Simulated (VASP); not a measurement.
# CsO (Immm) in VASP: further runs

CsO is run at these levels: r2SCAN; tasks: single point.

Everything below comes from runs of VASP 6.6.1. Logs are shortened: lines on timing, memory, paths and dates and some standing lists are left out, and cuts for length are marked.

## Step 1: The cell of the first run

The structure is orthorhombic, space group Immm (No. 71). Conventional cell: a = 4.209 Å, b = 6.321 Å, c = 7.435 Å, α = 90.00°, β = 90.00°, γ = 90.00°. Cs (site symmetry mm2) has 6 O at 2.90 to 3.05 Å and 6 Cs at 3.71 to 3.80 Å within 3.8 Å. O (site symmetry m2m) has 1 O at 1.49 Å within 2.0 Å.

## Step 2: Single point, r2SCAN (24.72 Å³/atom)

The input, POSCAR:

```
CsO
1.0
   -2.1044911212      3.1603464825      3.7174510244
    2.1044911212     -3.1603464825      3.7174510244
    2.1044911212      3.1603464825     -3.7174510244
Cs O
2 2
Direct
    0.2502256847      0.2502256847      0.0000000000
    0.7497743153      0.7497743153      0.0000000000
    0.6179754754      0.0000000000      0.6179754754
    0.3820245246      0.0000000000      0.3820245246
```

The input, INCAR.step1:

```
SYSTEM = CsO
ALGO     = Normal         ! electronic algorithm
EDIFF    = 1E-5           ! SCF threshold, eV
ENCUT    = 910            ! plane-wave cutoff, eV
GGA      = PE             ! functional
GGA_COMPAT= .False.      
ISMEAR   = 0              ! smearing method
LASPH    = .True.         ! aspherical terms in the spheres
LCHARG   = .False.        ! write CHGCAR
LREAL    = .False.        ! projectors in reciprocal space
LWAVE    = .True.         ! write WAVECAR
NBANDS   = 23             ! bands
NELM     = 120            ! most SCF steps
PREC     = Accurate       ! precision mode
SIGMA    = 0.02           ! smearing width, eV
```

The input, INCAR.step2:

```
SYSTEM = CsO
ALGO     = Normal         ! electronic algorithm
EDIFF    = 1E-6           ! SCF threshold, eV
ENCUT    = 910            ! plane-wave cutoff, eV
GGA_COMPAT= .False.      
ISIF     = 2              ! what is computed and relaxed
ISMEAR   = 0              ! smearing method
ISTART   = 1            
LASPH    = .True.         ! aspherical terms in the spheres
LCHARG   = .False.        ! write CHGCAR
LMIXTAU  = .True.       
LREAL    = .False.        ! projectors in reciprocal space
LWAVE    = .False.        ! write WAVECAR
METAGGA  = R2SCAN         ! meta-GGA
NBANDS   = 23             ! bands
NELM     = 120            ! most SCF steps
PREC     = Accurate       ! precision mode
SIGMA    = 0.02           ! smearing width, eV
```

The input, KPOINTS:

```
k-points
0
Gamma
  8 8 8
  0 0 0
```

Potentials or basis: VASP PAW PBE potentials, release 64 (Cs_sv, O_h).

On the command line:

```bash
cat potpaw_PBE.64/Cs_sv/POTCAR potpaw_PBE.64/O_h/POTCAR > POTCAR
cp INCAR.step1 INCAR
mpirun -np 1 vasp_std > vasp.out
cp INCAR.step2 INCAR
mpirun -np 1 vasp_std > vasp.out
```

OUTCAR:

```text
SYSTEM = CsO
   EDIFF = 1E-6
   ENCUT = 910
   ISIF = 2
   ISMEAR = 0
   ISTART = 1
   LASPH = .True.
   LREAL = .False.
   METAGGA = R2SCAN
   NELM = 120
   PREC = Accurate

 ion  position               nearest neighbor table
   1  0.250  0.250  0.000-
   2  0.750  0.750  0.000-
   3  0.618  0.000  0.618-   4 1.49
   4  0.382  0.000  0.382-   3 1.49

  LATTYP: Found a body centered orthorhombic cell.
 ALAT       =     4.2089822424
 B/A-ratio  =     1.5017152844
 C/A-ratio  =     1.7664370198

  Lattice vectors:

 A1 = (  -2.1044911212,   3.1603464825,   3.7174510244)
 A2 = (   2.1044911212,  -3.1603464825,   3.7174510244)
 A3 = (   2.1044911212,   3.1603464825,  -3.7174510244)

Analysis of symmetry for initial positions (statically):
=====================================================================
 Subroutine PRICEL returns:
 Original cell was already a primitive cell.

 Routine SETGRP: Setting up the symmetry group for a
 body centered orthorhombic supercell.

 Subroutine GETGRP returns: Found  8 space group operations
 (whereof  8 operations were pure point group operations)
 out of a pool of  8 trial point group operations.

The static configuration has the point symmetry D_2h.

Analysis of symmetry for dynamics (positions and initial velocities):
=====================================================================
 Subroutine PRICEL returns:
 Original cell was already a primitive cell.

 Routine SETGRP: Setting up the symmetry group for a
 body centered orthorhombic supercell.

 Subroutine GETGRP returns: Found  8 space group operations
 (whereof  8 operations were pure point group operations)
 out of a pool of  8 trial point group operations.

The dynamic configuration has the point symmetry D_2h.

 Subroutine INISYM returns: Found  8 space group operations
 (whereof  8 operations are pure point group operations),
 and found     1 'primitive' translations

----------------------------------------------------------------------------------------

                                     Primitive cell

  volume of cell :      98.8979

  direct lattice vectors                    reciprocal lattice vectors
    -2.104491121  3.160346483  3.717451024     0.000000000  0.158210501  0.134500763
     2.104491121 -3.160346483  3.717451024     0.237587127  0.000000000  0.134500763
     2.104491121  3.160346483 -3.717451024     0.237587127  0.158210501  0.000000000

  length of vectors
[... 87 lines left out ...]
   LREAL  =      F    real-space projection
   EDIFFG = 0.1E-04   stopping-criterion for IOM
   NSW    =      0    number of steps for IOM
   IBRION =     -1    ionic relax: 0-MD 1-quasi-New 2-CG
   NFREE  =      0    steps in history (QN), initial steepest desc. (CG)
   ISIF   =      2    stress and relaxation
   ISYM   =      2    0-nonsym 1-usesym 2-fastsym
   POTIM  = 0.5000    time-step for ionic-motion
   TEBEG  =    0.0;   TEEND  =   0.0 temperature during run
   PSTRESS=    0.0 pullay stress
   NELECT =      30.0000    total number of electrons
   NUPDOWN=      -1.0000    fix difference up-down
   EMIN   =  10.00;   EMAX   =-10.00  energy-range for DOS
   EFERMI =   0.00;   METHOD = LEGACY
   ISMEAR =     0;   SIGMA  =   0.02  broadening in eV -4-tet -1-fermi 0-gaus
   EFERMI_NEDOS =   21; number of points for ismear=-14 and -15
   IALGO  =     38    algorithm
   IMIX   =      4    mixing-type and parameters
     AMIX     =   0.40;   BMIX     =  1.00
     AMIX_MAG =   1.60;   BMIX_MAG =  1.00
  volume/ion in A,a.u.               =      24.72       166.85
  Fermi-wavevector in a.u.,A,eV,Ry     =   1.099984  2.078668 16.462560  1.209964
  Thomas-Fermi vector in A             =   2.236387
   LORBIT       =      0    0 simple, 1 ext, 2 COOP (PROOUT), +10 PAW based schemes
   METAGGA = R2SCAN    functional components
   LHFCALC =     F    Hartree Fock is set to
   AEXX    =    0.0000 exact exchange contribution
   IVDW    =     0    specifies the selected vdW correction
   LEPSILON=     F    determine dielectric tensor
   LRPA    =     F    only Hartree local field effects (RPA)
 non-spin polarized calculation
 Gauss-broadening in eV      SIGMA  =   0.02
  energy-cutoff  :      910.00
  volume of cell :       98.90
 maximum number of plane-waves:      6196
 NGX is ok and might be reduce to    54
   NGX = 27   NGY = 27   NGZ = 27

 number of electron      29.9999999 magnetization

 Free energy of the ion-electron system (eV)
  ---------------------------------------------------
  ext. energy  EPLUGINS =         0.00000000
  ---------------------------------------------------
  free energy    TOTEN  =       -66.59389271 eV

  energy without entropy =      -66.59389271  energy(sigma->0) =      -66.59389271

 E-fermi :   2.8251     XC(G=0):  -9.3018

 val. band max:        2.6929439636   @ k =   0.0000   0.0000   0.0000
 cond. band min:       4.9656541801   @ k =   0.1250  -0.1250   0.1250
 fundamental gap:      2.2727102165
 Fermi energy:         2.8250897797

 k-point     1 :       0.0000    0.0000    0.0000
  band No.  band energies     occupation
      1     -20.3836      2.00000
      2     -19.4599      2.00000
      3     -18.5411      2.00000
      4     -12.6908      2.00000
      5      -7.1524      2.00000
      6      -6.8316      2.00000
[... 613 lines left out ...]
     22      10.3566      0.00000
     23      10.5773      0.00000

 [... further k-points ...]

------------------------ aborting loop because EDIFF is reached ----------------------------------------

  FORCE on cell =-STRESS in cart. coord.  units (eV):
  Direction    XX          YY          ZZ          XY          YZ          ZX
  --------------------------------------------------------------------------------------
  -------------------------------------------------------------------------------------
  Total        1.2202407      1.3354025      1.2099225      0.0000000      0.0000000      0.0000000
  in kB       19.7682879     21.6339457     19.6011286      0.0000000      0.0000000      0.0000000
  external PRESSURE =      20.3344540 kB  Pullay stress =       0.0000000 kB

 VOLUME and BASIS-vectors are now :
 -----------------------------------------------------------------------------
  energy-cutoff  :      910.00
  volume of cell :       98.90
      direct lattice vectors                 reciprocal lattice vectors
    -2.104491121  3.160346483  3.717451024     0.000000000  0.158210501  0.134500763
     2.104491121 -3.160346483  3.717451024     0.237587127  0.000000000  0.134500763
     2.104491121  3.160346483 -3.717451024     0.237587127  0.158210501  0.000000000

 POSITION                                       TOTAL-FORCE (eV/Angst)
 -----------------------------------------------------------------------------------
      0.00000      0.00000      1.86040        -0.000000     -0.000000     -0.031756
      0.00000      0.00000      5.57450         0.000000      0.000000      0.031756
      0.00000      3.90603      0.00000         0.000000      0.101912      0.000000
      0.00000      2.41466      0.00000        -0.000000     -0.101912      0.000000
 -----------------------------------------------------------------------------------
    total drift:                                0.000000      0.000000     -0.000000

  FREE ENERGIE OF THE ION-ELECTRON SYSTEM (eV)
  ---------------------------------------------------
  free  energy   TOTEN  =       -66.5938927091 eV

  energy  without entropy=      -66.5938927091  energy(sigma->0) =      -66.59389271
```

OUTCAR.step1:

```text
SYSTEM = CsO
   EDIFF = 1E-5
   ENCUT = 910
   GGA = PE
   ISMEAR = 0
   LASPH = .True.
   LREAL = .False.
   NELM = 120
[... 853 lines left out ...]
      0.00000      0.00000      5.57450        -0.000000     -0.000000      0.038292
      0.00000      3.90603      0.00000         0.000000      0.224904      0.000000
      0.00000      2.41466      0.00000         0.000000     -0.224904      0.000000
 -----------------------------------------------------------------------------------
    total drift:                                0.000000      0.000000     -0.000000

  FREE ENERGIE OF THE ION-ELECTRON SYSTEM (eV)
  ---------------------------------------------------
  free  energy   TOTEN  =       -15.6008550376 eV

  energy  without entropy=      -15.6008550376  energy(sigma->0) =      -15.60085504
```

It took 54 min on 1 thread of Intel Xeon Platinum 8259CL at 2.50GHz (Skylake/Cascade Lake), shared host; peak memory 0.7 GiB.

What came out:

- Free energy: -66.5939 eV
- Pressure: 2.0 GPa
- Largest force: 0.102 eV/Å
- Band gap on the k mesh: 2.27 eV (least direct gap 2.43 eV)

Forces on the atoms (eV/Å):
```
Cs   0.000  0.000 -0.032
Cs   0.000  0.000  0.032
O    0.000  0.102  0.000
O    0.000 -0.102  0.000
```

Caveat: the cutoff is under 1.25 times the usual one of these potentials, so pressure, stress and relaxed cells hold a basis-set (Pulay) error; the PAW data sets were made with another functional, which shifts forces and pressure a little; spin-orbit coupling is left out, which moves the levels of the heavy elements.

## Step 3: Single point, r2SCAN (28.93 Å³/atom)

This run uses another cell than the first one, of 28.93 Å³/atom.

The input, POSCAR:

```
CsO
1.0
   -2.2184127008      3.3543086689      3.8881812629
    2.2184127008     -3.3543086689      3.8881812629
    2.2184127008      3.3543086689     -3.8881812629
Cs O
2 2
Direct
    0.2618014482      0.2618014482      0.0000000000
    0.7381985518      0.7381985518      0.0000000000
    0.6119868256      0.0000000000      0.6119868256
    0.3880131744      0.0000000000      0.3880131744
```

The input, INCAR.step1:

```
SYSTEM = CsO
PREC     = Accurate       ! precision mode
ENCUT    = 520            ! plane-wave cutoff, eV
ISMEAR   = 0              ! smearing method
SIGMA    = 0.02           ! smearing width, eV
LREAL    = .FALSE.        ! projectors in reciprocal space
LASPH    = .TRUE.         ! aspherical terms in the spheres
NELM     = 80             ! most SCF steps
NBANDS   = 23             ! bands
GGA      = PE             ! functional
ALGO     = Normal         ! electronic algorithm
EDIFF    = 1E-4           ! SCF threshold, eV
LWAVE    = .TRUE.         ! write WAVECAR
LCHARG   = .FALSE.        ! write CHGCAR
```

The input, INCAR.step2:

```
SYSTEM = CsO
PREC     = Accurate       ! precision mode
ENCUT    = 520            ! plane-wave cutoff, eV
EDIFF    = 1E-6           ! SCF threshold, eV
ISMEAR   = 0              ! smearing method
SIGMA    = 0.02           ! smearing width, eV
LREAL    = .FALSE.        ! projectors in reciprocal space
LASPH    = .TRUE.         ! aspherical terms in the spheres
NELM     = 80             ! most SCF steps
ALGO     = Normal         ! electronic algorithm
ISIF     = 2              ! what is computed and relaxed
LWAVE    = .FALSE.        ! write WAVECAR
LCHARG   = .TRUE.         ! write CHGCAR
METAGGA  = R2SCAN         ! meta-GGA
LMIXTAU  = .TRUE.       
LELF     = .TRUE.         ! ELF
LVHAR    = .TRUE.       
NBANDS   = 23             ! bands
ISTART   = 1
```

The input, KPOINTS:

```
Automatic mesh
0
G
  8 8 8
  0 0 0
```

Potentials or basis: VASP PAW PBE potentials, release 64 (Cs_sv, O).

On the command line:

```bash
cat potpaw_PBE.64/Cs_sv/POTCAR potpaw_PBE.64/O/POTCAR > POTCAR
cp INCAR.step1 INCAR
mpirun -np 1 vasp_std > vasp.out
cp INCAR.step2 INCAR
mpirun -np 1 vasp_std > vasp.out
```

It took 31 min on 1 thread of Oxide Virtual Turin-like, shared host; peak memory 0.39 GiB.

The run converged. Its results:

* Free energy: -66.5393 eV
* Pressure: -1.5 GPa
* Largest force: 0.281 eV/Å
* Band gap on the k mesh: 1.93 eV (least direct gap 2.00 eV)

Forces in eV/Å, atoms in the order of the input:
```
Cs   0.000  0.000 -0.038
Cs   0.000  0.000  0.038
O    0.000  0.281  0.000
O    0.000 -0.281  0.000
```

Stress tensor (GPa, compression positive):
```
-1.64  0.00  0.00
 0.00 -1.12  0.00
 0.00  0.00 -1.60
```

Levels at points of the mesh, in eV from the valence-band top:
```tsv
k point	band 13	band 14	band 15	band 16	band 17	band 18
(0.00, 0.00, 0.00)	-3.86	-0.55	0.00	2.00	2.55	3.28
(0.50, 0.00, 0.00)	-3.72	-0.41	-0.30	2.59	4.11	4.46
(0.00, 0.50, 0.00)	-3.48	-0.60	-0.33	2.83	4.04	5.12
(0.50, 0.50, 0.00)	-3.49	-0.61	-0.56	2.97	3.06	3.77
(0.50, 0.50, 0.50)	-3.64	-0.43	-0.33	2.34	3.88	4.11
```

Caveat: the PAW data sets were made with another functional, which shifts forces and pressure a little; spin-orbit coupling is left out, which moves the levels of the heavy elements.
